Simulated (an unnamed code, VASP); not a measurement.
# CdCu2GeSe4 in two plane-wave programs, part 2 of 2

One calculation is typed for both programs; each brings its own data sets and cutoff. How far apart do they land? The cell is taken from a series of VASP runs on this material, whose earlier steps may have relaxed, scaled or displaced it; both programs get it as it stands. Other levels of theory on this material are compared in a session of their own.

VASP 6.6.1 and the unnamed code.

So far. Step 2 (VASP: band structure, r2SCAN, DFT+U): The run ends at a pressure of 0.78 GPa, with forces up to 0.11 eV/Å.

## (3) the unnamed code: band structure, r2SCAN, DFT+U

Level of this step: the unnamed code beside VASP: Kohn-Sham DFT, plane waves, r2SCAN, DFT+U (unnamed code).

The unnamed code runs on its default PAW (the set named soft_2) files.

The same cell, functional, mesh and smearing now go to the unnamed code, which takes its cutoff from its data sets.

input.yaml reads:

```yaml
crystal:
  lattice:
    - [-2.8741, 2.8741, 5.52665]
    - [2.8741, -2.8741, 5.52665]
    - [2.8741, 2.8741, -5.52665]
  atoms:
    - { symbol: Cd, position: [0.0, 0.0, 0.0] }
    - { symbol: Se, position: [0.1368, 0.5958, 0.0] }
    - { symbol: Se, position: [0.8632, 0.8632, 0.459] }
    - { symbol: Se, position: [0.5958, 0.1368, 0.0] }
    - { symbol: Se, position: [0.4042, 0.4042, 0.541] }
    - { symbol: Ge, position: [0.5, 0.5, 0.0] }
    - { symbol: Cu, position: [0.75, 0.25, 0.5] }
    - { symbol: Cu, position: [0.25, 0.75, 0.5] }
hamiltonian:
  xc: r2scan
  pseudopotentials: { kind: paw }
  hubbard: { sites: [{ species: Cu, l: d, u_eff: 3.5 }] }
kpoints:
  mp_grid: { grid: [6, 6, 6] }
  band_path:
    path:
      - [0.0, 0.0, 0.0]
      - [0.0, 0.0, 0.21429]
      - [0.0, 0.0, 0.42857]
      - [-0.01932, 0.01932, 0.5]
      - [-0.07727, 0.07727, 0.5]
      - [-0.13522, 0.13522, 0.5]
      - [-0.18733, 0.18733, 0.44789]
      - [-0.2655, 0.2655, 0.36972]
      - [-0.31761, 0.31761, 0.31761]
      - [-0.18149, 0.18149, 0.18149]
      - [-0.04537, 0.04537, 0.04537]
      - [0.07143, 0.07143, -0.07143]
      - [0.28571, 0.28571, -0.28571]
      - [0.5, 0.5, -0.5]
      - [0.44789, 0.55211, -0.44789]
      - [0.36972, 0.63028, -0.36972]
      - [0.31761, 0.68239, -0.31761]
      - [0.18149, 0.60422, -0.18149]
      - [0.04537, 0.52606, -0.04537]
      - [0.03571, 0.46429, 0.03571]
      - [0.14286, 0.35714, 0.14286]
      - [0.25, 0.25, 0.25]
      - [0.32143, 0.32143, 0.13994]
      - [0.42857, 0.42857, -0.02516]
      - [0.5, 0.5, -0.13522]
      - [0.5, 0.5, -0.29156]
      - [0.5, 0.5, -0.44789]
      - [0.03571, 0.03571, 0.46429]
      - [0.14286, 0.14286, 0.35714]
      - [0.25, 0.25, 0.25]
    npoints: 1
scf:
  occupations: { method: gaussian, width: 0.03 }
  n_extra_bands: 10
output:
  forces: true
  stress: true
  eigenvalues: true
```

On the command line:

```console
$ dft run input.yaml --threads 4 --pin off --max-ram 9216MiB --backend cpu --events-out ev --progress --plain --runs-dir out
```

Numbers of over 12 decimals in the logs are rounded to 6 here.

Output:

```text
Cd: projections on atomic orbitals take those of the free atom [Ar 3d10] 4s2 4p6 4d10 5s2, of charge +0.00 (hamiltonian.pseudopotentials.projection_atoms); the dataset's partial waves leave at most 1.3e-5 of an orbital's norm unspanned inside its sphere
Se: projections on atomic orbitals take those of the free atom [Ar] 3d10 4s2 4p4, of charge +0.00 (hamiltonian.pseudopotentials.projection_atoms); the dataset's partial waves leave at most 2.3e-6 of an orbital's norm unspanned inside its sphere
Ge: projections on atomic orbitals take those of the free atom [Ar] 3d10 4s2 4p2, of charge +0.00 (hamiltonian.pseudopotentials.projection_atoms); the dataset's partial waves leave at most 1.2e-6 of an orbital's norm unspanned inside its sphere
Cu: projections on atomic orbitals take those of the free atom [Ne] 3s2 3p6 3d10 4s1, of charge +0.00 (hamiltonian.pseudopotentials.projection_atoms); the dataset's partial waves leave at most 2.0e-6 of an orbital's norm unspanned inside its sphere
scf.n_extra_bands = 10 over 68 filled bands (N_el = 136.0): the run solves 78 bands
Engine: dft, aarch64-unknown-linux-gnu
Pseudopotentials: kind: paw
Pseudopotential: Cd, paw, valence charge 20, recommended cutoff 500 eV (meta_gga), Cd.paw
Pseudopotential: Se, paw, valence charge 16, recommended cutoff 500 eV (meta_gga), Se.paw
Pseudopotential: Ge, paw, valence charge 14, recommended cutoff 500 eV (meta_gga), Ge.paw
Pseudopotential: Cu, paw, valence charge 19, recommended cutoff 500 eV (meta_gga), Cu.paw
Functional definition: r2SCAN
  parameter k0 = 0.174
  parameter k1 = 0.065
  parameter a1 = 4.9479
  exchange = r2scan_x(k0 = k0, k1 = k1, a1 = a1)
  correlation = r2scan_c
Crystal: 8 atoms, lattice volume = 182.610 Å³
Basis set: ecut = 500 eV, 4661 PW (Γ), exchange–correlation on 216×216×216 points (64 copies of the dense FFT grid, shifted against one another)
Bands: 78, of which v1, the nominal top of the filled ones, is band 68 counted from 1 (67 counted from 0)
Symmetry: 8 space group operations
Space group: I-42m (ITA 121), of the structure as read, at distance tolerance 5.7e-5 Å
k-points: 30 of 216 (time reversal used)
Non-local potential: Cd, projectors of the file, l = 0: 3, l = 1: 2, l = 2: 2, l = 3: 1
Non-local potential: Se, projectors of the file, l = 0: 2, l = 1: 2, l = 2: 3, l = 3: 1
Non-local potential: Ge, projectors of the file, l = 0: 2, l = 1: 2, l = 2: 3, l = 3: 1
Non-local potential: Cu, projectors of the file, l = 0: 3, l = 1: 2, l = 2: 3, l = 3: 1
PAW form: soft (Blöchl's): semilocal exchange-correlation on the pseudo side does not see the compensation charge
PAW frozen core: Cd, regenerated for the run's functional (the file was generated under x = pbe(κ = 0.804, μ = 0.219515), c = pbe(β = 0.066725))
PAW frozen core: Se, regenerated for the run's functional (the file was generated under x = pbe(κ = 0.804, μ = 0.219515), c = pbe(β = 0.066725))
PAW frozen core: Ge, regenerated for the run's functional (the file was generated under x = pbe(κ = 0.804, μ = 0.219515), c = pbe(β = 0.066725))
PAW frozen core: Cu, regenerated for the run's functional (the file was generated under x = pbe(κ = 0.804, μ = 0.219515), c = pbe(β = 0.066725))
PAW one-centre angular grid: Cd, 590 points (default); XC on 160 Gauss nodes
PAW one-centre angular grid: Se, 590 points (default); XC on 160 Gauss nodes
PAW one-centre angular grid: Ge, 590 points (default); XC on 160 Gauss nodes
PAW one-centre angular grid: Cu, 590 points (default); XC on 160 Gauss nodes
Initial density: superposition of atomic densities (chi_scale 0.1, normalization cell, long waves of neutral atoms under a Hubbard term (reshape's long-wave potential 0.02 eV rms, cloud 2.64 Å wide))
Initial wavefunctions: pseudopotential atomic-orbital guess
Functional: x = r2scan, c = r2scan; τ floored in thin density (d = 2e-4 eV/Å³)
SCF iter   1: F=—  HF=-47750.585233 eV  |F-HF|=—  |Δ(HF+E_count)|=         —  Δρ=6.22e-2  dr2=6.74e0  dr2_τ=1.99e-2  ethr=3.10e-3  ⟨swp⟩=6.0  Hψ=7855  notcnv=0
preconditioner: auto → Resta (q_TF=auto, 2.598 Å⁻¹)  ε∞=4.9  [insulator: Δε(μ)=0.794 eV  Ē_g=10.996 eV  σ=0.030 eV  W_gap=1.00  n_scr=60 (ndim 8)  ℏωp=21.6 eV  f_vac=0.093  D(μ)=0.00/eV (n_scr^D=0)  ε∞_Penn≈4.9]
SCF iter   2: F=—  HF=-47749.198607 eV  |F-HF|=—  |Δ(HF+E_count)|=    1.39e0  Δρ=3.37e-2  dr2=1.26e0  dr2_τ=3.64e-2  ethr=3.10e-3  ⟨swp⟩=3.0  Hψ=4941  notcnv=0  defer=136
SCF iter   3: F=—  HF=-47748.977168 eV  |F-HF|=—  |Δ(HF+E_count)|=   2.21e-1  Δρ=1.96e-2  dr2=6.75e-1  dr2_τ=8.93e-3  ethr=9.25e-4  ⟨swp⟩=2.0  Hψ=4931  notcnv=0  defer=139
SCF iter   4: F=—  HF=-47748.874505 eV  |F-HF|=—  |Δ(HF+E_count)|=   1.03e-1  Δρ=8.83e-3  dr2=8.67e-2  dr2_τ=1.39e-3  ethr=4.96e-4  ⟨swp⟩=2.9  Hψ=3083  notcnv=0  defer=139
SCF iter   5: F=—  HF=-47748.885921 eV  |F-HF|=—  |Δ(HF+E_count)|=   1.14e-2  Δρ=2.57e-3  dr2=9.28e-3  dr2_τ=1.57e-4  ethr=6.38e-5  ⟨swp⟩=2.1  Hψ=3388  notcnv=0  defer=137
SCF iter   6: F=—  HF=-47748.885971 eV  |F-HF|=—  |Δ(HF+E_count)|=   4.97e-5  Δρ=7.64e-4  dr2=1.00e-3  dr2_τ=1.56e-5  ethr=6.82e-6  ⟨swp⟩=2.0  Hψ=3445  notcnv=0  defer=137
SCF iter   7: F=—  HF=-47748.886286 eV  |F-HF|=—  |Δ(HF+E_count)|=   3.15e-4  Δρ=5.06e-4  dr2=4.55e-4  dr2_τ=3.44e-6  ethr=7.37e-7  ⟨swp⟩=2.8  Hψ=4514  notcnv=0  defer=137
SCF iter   8: F=—  HF=-47748.886303 eV  |F-HF|=—  |Δ(HF+E_count)|=   1.74e-5  Δρ=1.55e-4  dr2=2.99e-5  dr2_τ=3.74e-7  ethr=3.34e-7  ⟨swp⟩=2.0  Hψ=3283  notcnv=0  defer=137
SCF iter   9: F=—  HF=-47748.886379 eV  |F-HF|=—  |Δ(HF+E_count)|=   7.59e-5  Δρ=7.05e-5  dr2=5.73e-6  dr2_τ=4.35e-8  ethr=2.20e-8  ⟨swp⟩=2.0  Hψ=3276  notcnv=0  defer=137
SCF iter  10: F=—  HF=-47748.886379 eV  |F-HF|=—  |Δ(HF+E_count)|=   4.21e-7  Δρ=1.59e-5  dr2=3.82e-7  dr2_τ=1.75e-8  ethr=4.21e-9  ⟨swp⟩=2.0  Hψ=3883  notcnv=0  defer=137
SCF iter  11: F=-47748.886379 eV  HF=-47748.886379 eV  |F-HF|=2.90e-8  |Δ(HF+E_count)|=   1.18e-7  Δρ=7.82e-6  dr2=8.18e-8  dr2_τ=6.67e-10  ethr=7.35e-11  ⟨swp⟩=10.2  Hψ=10870  notcnv=0
SCF 1 converged in 11 iterations: F = -47748.886379 eV  dr2 = 8.18e-8
  greatest PAW one-centre occupation: 1.001 electrons in one spin orbital (limit 2), on the Cd atom at site 0 (counted from 0), in its partial waves of l = 1
NSCF: frozen V_eff on 30 k-points
SCF converged after 11 iterations
Free energy (F): -47748.886379 eV
Harris-Foulkes:  -47748.886379 eV  (|F-HF|=2.90e-8)
Internal energy: -47748.886379 eV  (E = F + TS)
E sigma→0 (E₀):  -47748.886379 eV
Fermi energy:    8.777469 eV
--- Per-component energies (eV) ---
  E_band       = -3289.775297
  E_kinetic    = 1693.535130
  E_local      = -26955.295897  (includes V_loc(G=0)·N_el)
  E_nonlocal   = -1106.720525
  E_hartree    = 12561.236253
  E_xc         = -795.075245
  E_vxc        = -981.277920  (∫ρ·V_xc dr)
  E_hubbard    = 0.430676  (on-site DFT+U / exact-exchange correction)
  E_vhub       = -33.701541  (the Hubbard potential's part of the band-sum identity)
  E_paw        = -17222.001000  (= ΣΔE_a)
  E_vpaw       = -1087.943792  (= ΣTr[D̂ρ^β])
  E_aug_tail   = -0.000511  (compensation charges beyond the density's cutoff)
  E_vtau       = 59.181805  (kinetic-family band-sum trace: ∫τ·v_τ [+ j·A + Jᵃ·Aᵃ] dr)
  E_ewald      = -15915.683427
  E_core_change = -9.311833  (= ΣΔE_core)
  E_smearing   = -0.000000  (= −TS)
  E_closure    = 0.000000  (closes the sum)
  Σ components = -47748.886379   (vs F -47748.886379, Δ=0.00e0)
--- Forces (eV/Å), atoms counted from 1 ---
  atom   1  Cd     0.00000000    -0.00000000     0.00000000
  atom   2  Se     0.01703833    -0.01703833     0.00361693
  atom   3  Se     0.01703833     0.01703833    -0.00361693
  atom   4  Se    -0.01703833     0.01703833     0.00361693
  atom   5  Se    -0.01703833    -0.01703833    -0.00361693
  atom   6  Ge     0.00000000     0.00000000     0.00000000
  atom   7  Cu     0.00000000    -0.00000000     0.00000000
  atom   8  Cu     0.00000000     0.00000000    -0.00000000
  max |Σ_I F_I| component: 1.91e-17 eV/Å
--- Stress (GPa, compression-positive) ---
        1.162570       0.000000       0.000000
        0.000000       1.162570      -0.000000
        0.000000      -0.000000       1.015645
  P = ⅓ Tr σ = 1.1136 GPa (11.136 kbar)
--- Band table (eV; the first three rows and the last of 30) ---
  k-point 0: bands = [... 64 lower, 6.4035, 8.4526, 8.4537, 8.4537, 9.1000, 10.8791, 12.0306, 12.2449, ... 6 higher]
  k-point 1: bands = [... 64 lower, 6.9868, 7.3536, 7.9955, 8.3636, 9.9969, 11.4353, 11.8056, 12.5486, ... 6 higher]
  k-point 2: bands = [... 64 lower, 7.1644, 7.2287, 7.7681, 8.1011, 10.1308, 11.3249, 12.1372, 12.6098, ... 6 higher]
  k-point 29: bands = [... 64 lower, 6.6155, 6.9841, 7.5926, 7.5926, 10.4070, 11.1931, 11.1931, 11.4582, ... 6 higher]
Occupation matrices written to <dir>
```

Wall time 41 s (4 threads of Arm Neoverse V2, shared host); peak memory 1.7 GiB; 2.7 min of CPU time.

The column dr2 measures how far the density is from self-consistency, as an energy; F and HF (Harris–Foulkes) agree once it is small.

## (4) Side by side

Known differences besides the potentials themselves: U acts on the PAW sphere in VASP and on atomic orbitals in the unnamed code, so only states and trends compare; VASP keeps PBE cores, the unnamed code makes them for the functional; the data sets hold 136 valence electrons in the unnamed code (default PAW (the set named soft_2) files) and 72 in VASP; the cutoff is 500 eV in the unnamed code and 360 eV in VASP. Total energies have different zeros and are not compared.

The two programs side by side:

```csv
quantity,unnamed code,VASP,difference
pressure (GPa),1.11,0.78,+0.33
gap over the path points (eV),0.646,0.531,+0.115
```

Forces (eV/Å; atoms numbered as in POSCAR):

```csv
atom,"unnamed code x, y, z","VASP x, y, z"
Cd1,"0.000, 0.000, 0.000","0.000, 0.000, 0.000"
Se2,"0.017, -0.017, 0.004","0.019, -0.019, -0.112"
Se3,"0.017, 0.017, -0.004","0.019, 0.019, 0.112"
Se4,"-0.017, 0.017, 0.004","-0.019, 0.019, -0.112"
Se5,"-0.017, -0.017, -0.004","-0.019, -0.019, 0.112"
Ge6,"0.000, 0.000, 0.000","0.000, 0.000, 0.000"
Cu7,"0.000, 0.000, 0.000","0.000, 0.000, 0.000"
Cu8,"0.000, 0.000, 0.000","0.000, 0.000, 0.000"
```

Levels at points of the path, from each program's valence-band top (eV; 4 filled, then empty):

```csv
k (reciprocal lattice),unnamed code,VASP
0.000 0.000 0.000,-2.05 0.00 0.00 0.00 0.65 2.42 3.58,-1.83 -0.01 0.00 0.00 0.53 2.27 3.46
0.000 0.000 0.214,-1.43 -1.22 -0.71 -0.15 1.70 3.07 3.49,-1.31 -1.15 -0.69 -0.14 1.57 2.93 3.37
0.000 0.000 0.429,-1.36 -0.71 -0.50 -0.40 1.28 2.70 3.28,-1.31 -0.63 -0.44 -0.39 1.15 2.57 3.20
-0.019 0.019 0.500,-1.30 -0.67 -0.42 -0.36 1.10 2.68 3.14,-1.27 -0.59 -0.37 -0.34 0.97 2.55 3.06
-0.077 0.077 0.500,-1.33 -0.77 -0.46 -0.46 1.22 2.85 3.19,-1.29 -0.69 -0.44 -0.40 1.10 2.72 3.11
-0.135 0.135 0.500,-1.37 -0.99 -0.62 -0.51 1.44 3.08 3.28,-1.31 -0.89 -0.59 -0.45 1.32 2.95 3.19
-0.187 0.187 0.448,-1.38 -1.21 -0.76 -0.56 1.73 3.24 3.33,-1.31 -1.10 -0.72 -0.52 1.61 3.10 3.22
-0.266 0.266 0.370,-1.57 -1.48 -0.93 -0.55 2.05 3.13 3.55,-1.44 -1.36 -0.88 -0.52 1.93 3.00 3.42
-0.318 0.318 0.318,-1.70 -1.50 -0.96 -0.54 2.09 3.05 3.68,-1.53 -1.38 -0.90 -0.51 1.96 2.92 3.56
-0.181 0.181 0.181,-1.41 -1.17 -0.89 -0.62 2.04 3.25 3.79,-1.28 -1.10 -0.84 -0.60 1.92 3.14 3.66
```

The forces differ by 47 meV/Å r.m.s., where the r.m.s. force is 0.010 eV/Å in the unnamed code and 0.047 eV/Å in VASP: the cell lies near the minimum of the unnamed code, so a percentage would say little (all taken over all components). Among the levels compared at these points, filled levels agree within 218 meV and empty ones within 159 meV.

## (5) Results

| Quantity | Value |
| --- | --- |
| difference in gap over the path points (band structure, r2SCAN, DFT+U) | 0.11 eV |
| r.m.s. force difference (band structure, r2SCAN, DFT+U) | 47 meV/Å |

In words: The r.m.s. force difference is 47 meV/Å (band structure, r2SCAN, DFT+U). 3 further runs of this series are not shown here. How closely two codes agree says nothing of how well the functional describes the real material.

[Lines on the potential files, build, host, timing and source positions are cut from VASP's logs without a mark.]

[Logs are printed without paths, hosts, clocks, repeated set-up lines and the standing remarks that a program may print on its own settings, such as how far it seeks lower states.]

[Hosts, paths, dates, database ids (printed as entryN), source tags and the programs' standing remarks are cut or masked in the printed files.]
